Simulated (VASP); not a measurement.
Here is a VASP 6.6.1 calculation.

Contents of INCAR:

```
PREC = Accurate
ENCUT = 520
EDIFF = 1E-6
ISMEAR = -1
SIGMA = 0.05
LREAL = False
LASPH = True
NELM = 60
ALGO = Normal
ISIF = 2
LWAVE = False
LCHARG = False
GGA = RE
IVDW = 12
NBANDS = 11
```

Contents of KPOINTS:

```
regular mesh
0
Gamma
  8 8 8
```

POSCAR

```
Si
1.0
    0.0000000000      2.6662876123      2.6662876123
    2.6662876123      0.0000000000      2.6662876123
    2.6662876123      2.6662876123      0.0000000000
Si
2
Direct
    0.5000000000      0.5000000000      0.5000000000
    0.7500000000      0.7500000000      0.7500000000
```

Potentials or basis: VASP PAW PBE potentials, release 64 (Si).

Launch:

```bash
$ cat potpaw_PBE.64/Si/POTCAR > POTCAR
$ mpirun -np 1 vasp_std > vasp.out
```

(1) What does it give for the pressure?

(2) What does it give for the band gap on the k mesh?

Results:

(1) 3.3 GPa.

(2) 0.55 eV, indirect (least direct gap 2.59 eV).

Caveat: the PAW data sets were made with another functional, which shifts forces and pressure a little.

The revPBE+D3(BJ) single point behind this (2 atoms in its input) took 21 s of wall time on one MPI rank of Intel Xeon 8259CL. The host was shared with other jobs.
